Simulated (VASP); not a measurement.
# NiAgO2: the relaxed cell at several levels, part 4 of 4

Aim: relax NiAgO2 with several functionals and dispersion schemes, and compare the cells. The start is a computed cell from the Materials Project.

VASP 6.6.1, plane waves and PAW; the level of theory is named at each step.

Still holding for the runs below: The magnetic state follows from one typed start and may not be the lowest. Oxides and halides of Ni are often magnetic insulators, and a metal at this level, without U or exact exchange, may be an artefact.

So far. Step 6 (Relaxation with r2SCAN + D4): It ends at 11.21 Å³/atom, -6.5 % from the start, with -0.09 GPa left. The conventional cell has a = 2.914 and c = 12.194 Å. The largest moment is 0.99 μB. Against plain r2SCAN, the dispersion term moves a by -0.4 % and c by -0.2 %. Step 7 (Relaxation with vdW-DF-cx): It ends at 11.17 Å³/atom, -6.9 % from the start, with 0.10 GPa left. The conventional cell has a = 2.904 and c = 12.233 Å. The largest moment is 0.53 μB.

## Step 8: Relaxation with PBEsol + D3(BJ)

This step: PBEsol with D3(BJ), spin-polarised from a ferromagnetic start; plane waves and PAW (Ni, Ag, O) (VASP 6.6.1).

D3 with Becke-Johnson damping keeps a finite attraction at short range.

File INCAR:

```
SYSTEM = NiAgO2
PREC = Accurate
ENCUT = 560
EDIFF = 1E-06
NELM = 100
ISMEAR = -1
SIGMA = 0.05
LREAL = .FALSE.
ALGO = Normal
GGA = PS
IVDW = 12
NBANDS = 47
ISPIN = 2
MAGMOM = 1 1 0 0 0 0 0 0
LASPH = .TRUE.
LMAXMIX = 4
LORBIT = 11
LWAVE = .FALSE.
LCHARG = .FALSE.
KPAR = 8
IBRION = 2
NSW = 60
ISIF = 3
EDIFFG = -0.01
```

File POSCAR:

```
NiAgO2
1.0
    2.9991629743      0.0000000000      0.0000000000
   -1.4995814871      2.5973513258      0.0000000000
    0.0000000000      0.0000000000     12.3151270000
Ni Ag O
2 2 4
Direct
    0.0000000000      0.0000000000      0.5000000000
    0.0000000000      0.0000000000      0.0000000000
    0.6666666700      0.3333333300      0.7500000000
    0.3333333300      0.6666666700      0.2500000000
    0.3333333300      0.6666666700      0.4180620000
    0.6666666700      0.3333333300      0.9180620000
    0.6666666700      0.3333333300      0.5819380000
    0.3333333300      0.6666666700      0.0819380000
```

File KPOINTS:

```
Automatic mesh
0
Gamma
10 10 3
0 0 0
```

PAW data sets: Ni, Ag and O (PBE family, release 64).

On the command line:

```sh
> mpirun -np 8 vasp_std
```

The log of the run:

```text
[... set-up lines as in an earlier step ...]
 entering main loop
       N       E                     dE             d eps       ncg     rms          rms(c)
[... 18 cycles as in an earlier step ...]
   1 F= -.46116918E+02 E0= -.46097774E+02  d E =-.461169E+02  mag=     1.8419
[... from here on, the cycles between the ionic steps are left out ...]
   2 F= -.46335105E+02 E0= -.46314352E+02  d E =-.218187E+00  mag=     1.2967
   3 F= -.46591991E+02 E0= -.46571713E+02  d E =-.475073E+00  mag=     1.5713
   4 F= -.46591985E+02 E0= -.46571691E+02  d E =-.475067E+00  mag=     1.5654
   5 F= -.46613125E+02 E0= -.46591796E+02  d E =-.211403E-01  mag=     1.3833
   6 F= -.46613131E+02 E0= -.46591816E+02  d E =-.211460E-01  mag=     1.3856
   7 F= -.46614826E+02 E0= -.46593315E+02  d E =-.169534E-02  mag=     1.3930
   8 F= -.46614827E+02 E0= -.46593322E+02  d E =-.169572E-02  mag=     1.3942
   9 F= -.46615504E+02 E0= -.46593891E+02  d E =-.676848E-03  mag=     1.3899
 trial-energy change:   -0.000677  1 .order   -0.000623   -0.001097   -0.000149
 step:   1.0220(harm=  1.0617)  dis= 0.00283  next Energy=   -46.615512 (dE=-0.685E-03)
 reached required accuracy - stopping structural energy minimisation
```

Elapsed: 2.4 min, on 8 MPI ranks of Intel Xeon 6975P-C (Granite Rapids), shared host; peak memory 3.5 GiB.

From OUTCAR (step 8):

```text
 Edisp (eV)   -1.90509

 Edisp (eV)   -1.91040

  Total      -0.05518    -0.05518     0.04381    -0.00000     0.00000     0.00000
  in kB      -1.01542    -1.01542     0.80615    -0.00000     0.00000     0.00000
  external pressure =       -0.41 kB  Pullay stress =        0.00 kB

 POSITION                                       TOTAL-FORCE (eV/Angst)
 -----------------------------------------------------------------------------------
      2.87984     -0.00000      6.06151         0.000000     -0.000000      0.000000
      2.87984     -0.00000      0.00000         0.000000     -0.000000      0.000000
      1.43992      0.83134      9.09226         0.000000     -0.000000     -0.000000
     -0.00000      1.66268      3.03075        -0.000000      0.000000      0.000000
     -0.00000      1.66268      5.09561        -0.000000     -0.000000      0.001015
      1.43992      0.83134     11.15711         0.000000      0.000000      0.001015
      1.43992      0.83134      7.02740        -0.000000      0.000000     -0.001015
     -0.00000      1.66268      0.96590         0.000000     -0.000000     -0.001015
 -----------------------------------------------------------------------------------
    total drift:                                0.000000     -0.000000     -0.000000

  FREE ENERGIE OF THE ION-ELECTRON SYSTEM (eV)
  ---------------------------------------------------
  free  energy   TOTEN  =       -46.6155035991 eV

  energy  without entropy=      -46.5722786014  energy(sigma->0) =      -46.59389110

 magnetization (x)
# of ion       s       p       d       tot
------------------------------------------
    1       -0.001   0.001   0.519   0.519
    2       -0.001   0.001   0.519   0.519
    3        0.004   0.009  -0.001   0.011
    4        0.004   0.009  -0.001   0.011
    5        0.010   0.051   0.000   0.062
    6        0.010   0.051   0.000   0.062
    7        0.010   0.051   0.000   0.062
    8        0.010   0.051   0.000   0.062
--------------------------------------------------
tot          0.046   0.225   1.035   1.306

[... 2 parts as in an earlier step ...]

[... 2 further parts left out ...]
[key lines of the parts left out:]
E-fermi :   7.0679
```

It ends at 10.88 Å³/atom, -9.2 % from the start, with -0.04 GPa left. The conventional cell has a = 2.880 and c = 12.123 Å. The largest moment is 0.52 μB. Against plain PBEsol, the dispersion term moves a by -0.7 % and c by -0.3 %.

## Step 9: The cells as a table

This step: relaxed cells at several levels; plane waves and PAW (VASP 6.6.1).

This step runs nothing: it gathers the runs above.

Lengths are those of the conventional cell; cost is the wall time of each run, as given at its step, times its ranks, without the set-up around it. Results by level, by row:

| level | volume (Å³/atom) | change from the start (%) | a (Å) | c (Å) | largest site moment (μB) | cost (core minutes) |
| --- | --- | --- | --- | --- | --- | --- |
| LDA | 10.69 | -10.9 | 2.858 | 12.09 | 0 | 18 |
| PBEsol | 11.08 | -7.6 | 2.9 | 12.16 | 0.54 | 17.6 |
| r2SCAN | 11.31 | -5.7 | 2.925 | 12.22 | 0.99 | 47.5 |
| r2SCAN + rVV10 | 11.19 | -6.7 | 2.912 | 12.19 | 0.985 | 110 |
| r2SCAN + D4 | 11.21 | -6.5 | 2.914 | 12.19 | 0.986 | 55.3 |
| vdW-DF-cx | 11.17 | -6.9 | 2.904 | 12.23 | 0.532 | 74.5 |
| PBEsol + D3(BJ) | 10.88 | -9.2 | 2.88 | 12.12 | 0.519 | 19.5 |

## Step 10: Outcome

| Quantity | Value |
| --- | --- |
| volume, LDA | 10.69 Å³/atom |
| volume, PBEsol | 11.08 Å³/atom |
| volume, r2SCAN | 11.31 Å³/atom |
| volume, r2SCAN + rVV10 | 11.19 Å³/atom |
| volume, r2SCAN + D4 | 11.21 Å³/atom |
| volume, vdW-DF-cx | 11.17 Å³/atom |
| volume, PBEsol + D3(BJ) | 10.88 Å³/atom |

**Reading.** For NiAgO2 the levels give volumes between 10.69 Å³/atom (LDA) and 11.31 Å³/atom (r2SCAN), a spread of 5.8 %, while the cost of the finished runs spans a factor of 6.2. The costs hold the number of ionic steps as well as the price of the functional. r2SCAN, r2SCAN + rVV10 and r2SCAN + D4 ended with a moment of the cell far from the others (2.0, 2.0 and 2.0 against about 1.4 μB), so in another magnetic state, which bears on the volume. LDA ended without moments and the others with them, so the comparison mixes magnetic states. Adding rVV10 to r2SCAN changes the volume by -1.1 % (a by -0.4 % and c by -0.2 %). Adding D4 to r2SCAN changes the volume by -0.9 % (a by -0.4 % and c by -0.2 %). Adding D3(BJ) to PBEsol changes the volume by -1.7 % (a by -0.7 % and c by -0.3 %). Within 0.02 Å all end in space group P6_3/mmc; the runs can't lower the symmetry of the start. Only the typed magnetic starts were tried, so the magnetic ground state may differ and with it the other results. The largest site moment differs between levels, from 0.00 μB (LDA) to 0.99 μB (r2SCAN); larger moments and larger volumes go together in magnets, so the two can't be judged apart. Each is a single relaxation on the plane waves of the start cell, so larger changes of volume carry a basis-set error that was not tested here. Zero-point and thermal expansion are not included.

[Lines on the potential files, build, host, timing and source positions are cut from VASP's logs without a mark.]

[Logs are printed without paths, hosts, clocks, repeated set-up lines and the standing remarks that a program may print on its own settings, such as how far it seeks lower states.]

[Hosts, paths, dates, database ids (printed as entryN), source tags and the programs' standing remarks are cut or masked in the printed files.]

[A measured line is paired with the nearest computed mode of its activity, which favours agreement.]

[In band tables of VASP the shares of atoms and orbitals are scaled to a sum of 1 inside the atoms' spheres.]
